# LDA or PBEsol for the E2g mode of hafnium

In hafnium, the functional that squeezes the crystal harder gives the softer Raman mode. LDA yields a smaller cell than PBEsol, which ordinarily stiffens vibrations, and the silent B1g mode obeys: it is 104.4 cm⁻¹ in PBEsol and 111.3 cm⁻¹ in LDA. The E2g mode, in which the atoms move within the hexagonal planes, goes the other way, and both functionals put it below experiment.

The measured value comes from "Phonon mode softening and elastic properties of hafnium under pressure" (2018, arXiv:1802.07531), a room-temperature Raman study of plates cut from a 99.8 % pure single crystal.

| quantity, as the paper describes it | measured | unit | conditions | method | source |
| --- | --- | --- | --- | --- | --- |
| Raman mode: E2g optical phonon at Gamma | 85 | cm⁻¹ | room temperature | Raman scattering | this paper |

Hexagonal close-packed hafnium has only one first-order Raman line, so the assignment is secure. The line is 2–3 cm⁻¹ wide at zero pressure, and the paper finds it close to the energy of the same mode in earlier neutron work. The paper states no error for the frequency, but one large enough to cover either miss below is unlikely.

For a zone-centre mode of an elemental metal, a semilocal functional is the natural start: the two-atom cell suffices and the forces are inexpensive. LDA serves as the overbinding end of the scale. PBEsol should repair part of the contraction at similar expense.

| quantity | level | computed | measured | computed − measured | CPU time in min (processor) |
| --- | --- | --- | --- | --- | --- |
| E2g Raman mode (cm⁻¹) | LDA | 73.7 | 85 | −11.3 (−13.3 %) | 23 (Xeon 6975P) |
|  | PBEsol | 79.9 |  | −5.1 (−6.0 %) | 67 (Xeon 8488C) |

PBEsol is clearly the nearer of the two, though 6 % is not a close hit. Temperature is unlikely to close the gap, though its effect on this mode was not calculated. The calculations are harmonic with static nuclei, and warming usually lowers optical modes by roughly 1–3 %, so the proper target probably lies slightly above 85 cm⁻¹ and both misses would grow.

The PBEsol run, made with VASP 6.6.1, has two steps. `ISIF = 3` relaxes cell and atoms together; then `IBRION = 6` with `NFREE = 2` displaces the atoms by 0.015 Å in both directions and builds the force constants from the resulting forces. `EDIFF = 1E-8` keeps those small forces clean.

The input:

```
=== INCAR.step1 ===
SYSTEM = Hf
PREC = Accurate
ENCUT = 600
EDIFF = 1E-8
ISMEAR = 1
SIGMA = 0.2
LREAL = .FALSE.
LASPH = .TRUE.
NELM = 80
ALGO = Fast
ISIF = 3
LWAVE = .FALSE.
LCHARG = .FALSE.
GGA = PS
KPAR = 2
IBRION = 2
NSW = 40
EDIFFG = -0.002
=== INCAR.step2 ===
SYSTEM = Hf
PREC = Accurate
ENCUT = 600
EDIFF = 1E-8
ISMEAR = 1
SIGMA = 0.2
LREAL = .FALSE.
LASPH = .TRUE.
NELM = 80
ALGO = Fast
ISIF = 2
LWAVE = .FALSE.
LCHARG = .FALSE.
GGA = PS
KPAR = 2
IBRION = 6
NFREE = 2
POTIM = 0.015
NSW = 1
=== KPOINTS ===
Automatic mesh
0
G
  24 24 14
  0 0 0
=== POSCAR at the start ===
Hf
1.0
    3.1559915280      0.0000000000      0.0000000000
   -1.5779957640      2.7331688374      0.0000000000
   -0.0000000000     -0.0000000000      4.9901023118
  Hf
     2
Direct
     0.3333333332999970    0.6666666667000030    0.2500000000000000
     0.6666666667000030    0.3333333332999970    0.7500000000000000
=== PAW datasets ===
Hf_pv (PBE set)
[the cell comes from an earlier relaxation]
```

Command:

```
cp INCAR.step1 INCAR
mpirun -np 2 vasp_std > vasp.out
cp CONTCAR POSCAR
cp INCAR.step2 INCAR
mpirun -np 2 vasp_std > vasp.out
```

What it prints ([...] marks what is left out):

```
--- OSZICAR ---
[last line of the first step]
   5 F= -.21006130E+02 E0= -.21007572E+02  d E =-.385133E-06
--- OUTCAR ---
 The point group associated with its full space group is D_6h.
 Subroutine INISYM returns: Found 24 space group operations
 Found    488 irreducible k-points:
   k-points           NKPTS =    488   k-points in BZ     NKDIM =    488   number of bands    NBANDS=     14
[...]
   1 f  =    3.129174 THz    19.661181 2PiTHz  104.378015 cm-1    12.941219 meV
   2 f  =    2.395872 THz    15.053711 2PiTHz   79.917703 cm-1     9.908528 meV
   3 f  =    2.395872 THz    15.053711 2PiTHz   79.917703 cm-1     9.908528 meV
   4 f  =    0.000000 THz     0.000000 2PiTHz    0.000000 cm-1     0.000000 meV
   5 f  =    0.000000 THz     0.000000 2PiTHz    0.000000 cm-1     0.000000 meV
   6 f/i=    0.000000 THz     0.000000 2PiTHz    0.000000 cm-1     0.000000 meV
```

The run used 35 min of wall time (67 min of CPU time) on 2 MPI ranks of Intel Xeon Platinum 8488C (Sapphire Rapids), shared host; peak memory 2.2 GiB.

The frequency is read from modes 2 and 3, the degenerate pair at 79.917703 cm⁻¹. The single mode above them is B1g, and the three acoustic modes vanish as they should.

The LDA run keeps cutoff, mesh and smearing, but changes the PAW dataset along with the functional, so the difference between the results belongs to the pair.

The input, as changes against the previous one (- removed, + added):

```diff
-INCAR.step1: ALGO = Fast
+INCAR.step1: ALGO = Normal
-INCAR.step1: GGA = PS
+INCAR.step1: GGA = CA
-INCAR.step2: ALGO = Fast
+INCAR.step2: ALGO = Normal
-INCAR.step2: GGA = PS
+INCAR.step2: GGA = CA
-POSCAR: 3.15599 0.00000 0.00000
-POSCAR: -1.57800 2.73317 0.00000
-POSCAR: -0.00000 -0.00000 4.99010
+POSCAR: 3.11914 0.00000 0.00000
+POSCAR: -1.55957 2.70126 0.00000
+POSCAR: 0.00000 0.00000 4.94397
-PAW: Hf_pv (PBE set)
+PAW: Hf_pv (LDA set)
```

Run as:

```
cp INCAR.step1 INCAR
mpirun -np 2 vasp_std > vasp.out
cp CONTCAR POSCAR
cp INCAR.step2 INCAR
mpirun -np 2 vasp_std > vasp.out
```

Output ([...] marks what is left out):

```
--- OSZICAR ---
[last line of the first step]
   4 F= -.21389480E+02 E0= -.21390773E+02  d E =-.186170E-05
--- OUTCAR ---
 The point group associated with its full space group is D_6h.
 Subroutine INISYM returns: Found 24 space group operations
 Found    488 irreducible k-points:
   k-points           NKPTS =    488   k-points in BZ     NKDIM =    488   number of bands    NBANDS=     14
[...]
   1 f  =    3.335344 THz    20.956582 2PiTHz  111.255085 cm-1    13.793866 meV
   2 f  =    2.210222 THz    13.887237 2PiTHz   73.725084 cm-1     9.140741 meV
   3 f  =    2.210222 THz    13.887237 2PiTHz   73.725084 cm-1     9.140741 meV
   4 f  =    0.000000 THz     0.000000 2PiTHz    0.000001 cm-1     0.000000 meV
   5 f/i=    0.000000 THz     0.000000 2PiTHz    0.000000 cm-1     0.000000 meV
   6 f/i=    0.000000 THz     0.000000 2PiTHz    0.000001 cm-1     0.000000 meV
```

The run used 12 min of wall time (23 min of CPU time) on 2 MPI ranks of Intel Xeon 6975P-C (Granite Rapids), shared host; peak memory 2.2 GiB.

Here the E2g pair stands at 73.725084 cm⁻¹. Each job was a matter of about an hour of CPU time or less, on different processors, so cost gives no reason to prefer LDA.

The obvious suspect for the low values is the cell. Against the usual room-temperature lattice (recalled as a = 3.20 Å, c = 5.05 Å), the PBEsol volume is about 4 % too small and the LDA volume about 7 %, more than thermal expansion and zero-point motion would explain. The paper's own GGA frozen-phonon calculations, also made with VASP, show E2g falling and B1g rising under pressure, which is the pattern seen on going from PBEsol to LDA.

The size does not fit, however. With a bulk modulus of roughly 110 GPa, as recalled, these contractions correspond to pressures of about 5 and 9 GPa. In the experiment E2g rises slightly up to 10–15 GPa, and only afterwards softens, by about 17 % at 50 GPa. If the calculated mode followed the measured curve, the small cells would push it up a little. Instead, LDA lies 8 % below PBEsol for a further volume loss of only 3 %. Either the calculated mode responds to compression quite differently from the real one, or the functionals and datasets differ even at equal volume. Running both at the measured cell would separate the two. The paper's own calculations give a hint: they started from published structure data for each pressure rather than from a cell contracted by the functional, and their difference from experiment is described as small. The paper does not say whether those cells were relaxed afterwards, and it used another functional setup, so this does not settle the matter.

The smearing also deserves suspicion. The paper links the softening to a redistribution of 5d electrons, with a peak below the Fermi level moving by about 0.13 eV over 50 GPa. The runs smear the occupations by 0.2 eV, which could blur just the states that matter. The printed energies F and E0 differ by only about 1 meV per cell, which is reassuring for the total energy but does not prove that its curvature along E2g is converged. Repeating the displacements with a smaller `SIGMA` and a denser mesh would show it.

Spin–orbit coupling is absent from both runs. For its own calculations, the paper reports a small difference from experiment and suggests non-hydrostatic pressure as a cause, with spin–orbit coupling as a possible slight improvement. The first can hardly apply to an unloaded crystal. The second remains a conjecture here, of unknown sign; a PBEsol run with the coupling switched on would test it.

For this mode in hafnium, then, PBEsol is the better starting point of the two, with an error of several per cent to be expected until cell, smearing and spin–orbit coupling have been checked. Phonon runs with PBE and r2SCAN were planned but did not finish in time, so the advice reaches no further than LDA and PBEsol. In related hexagonal metals, where the same kind of softening is known from titanium and zirconium, the habit of treating an LDA frequency as an upper estimate should not be carried over to E2g without a check: in hafnium it would have placed the ceiling 11 cm⁻¹ below the measured line.

Results with PBE are not shown here.

Results with r2SCAN are not shown here.
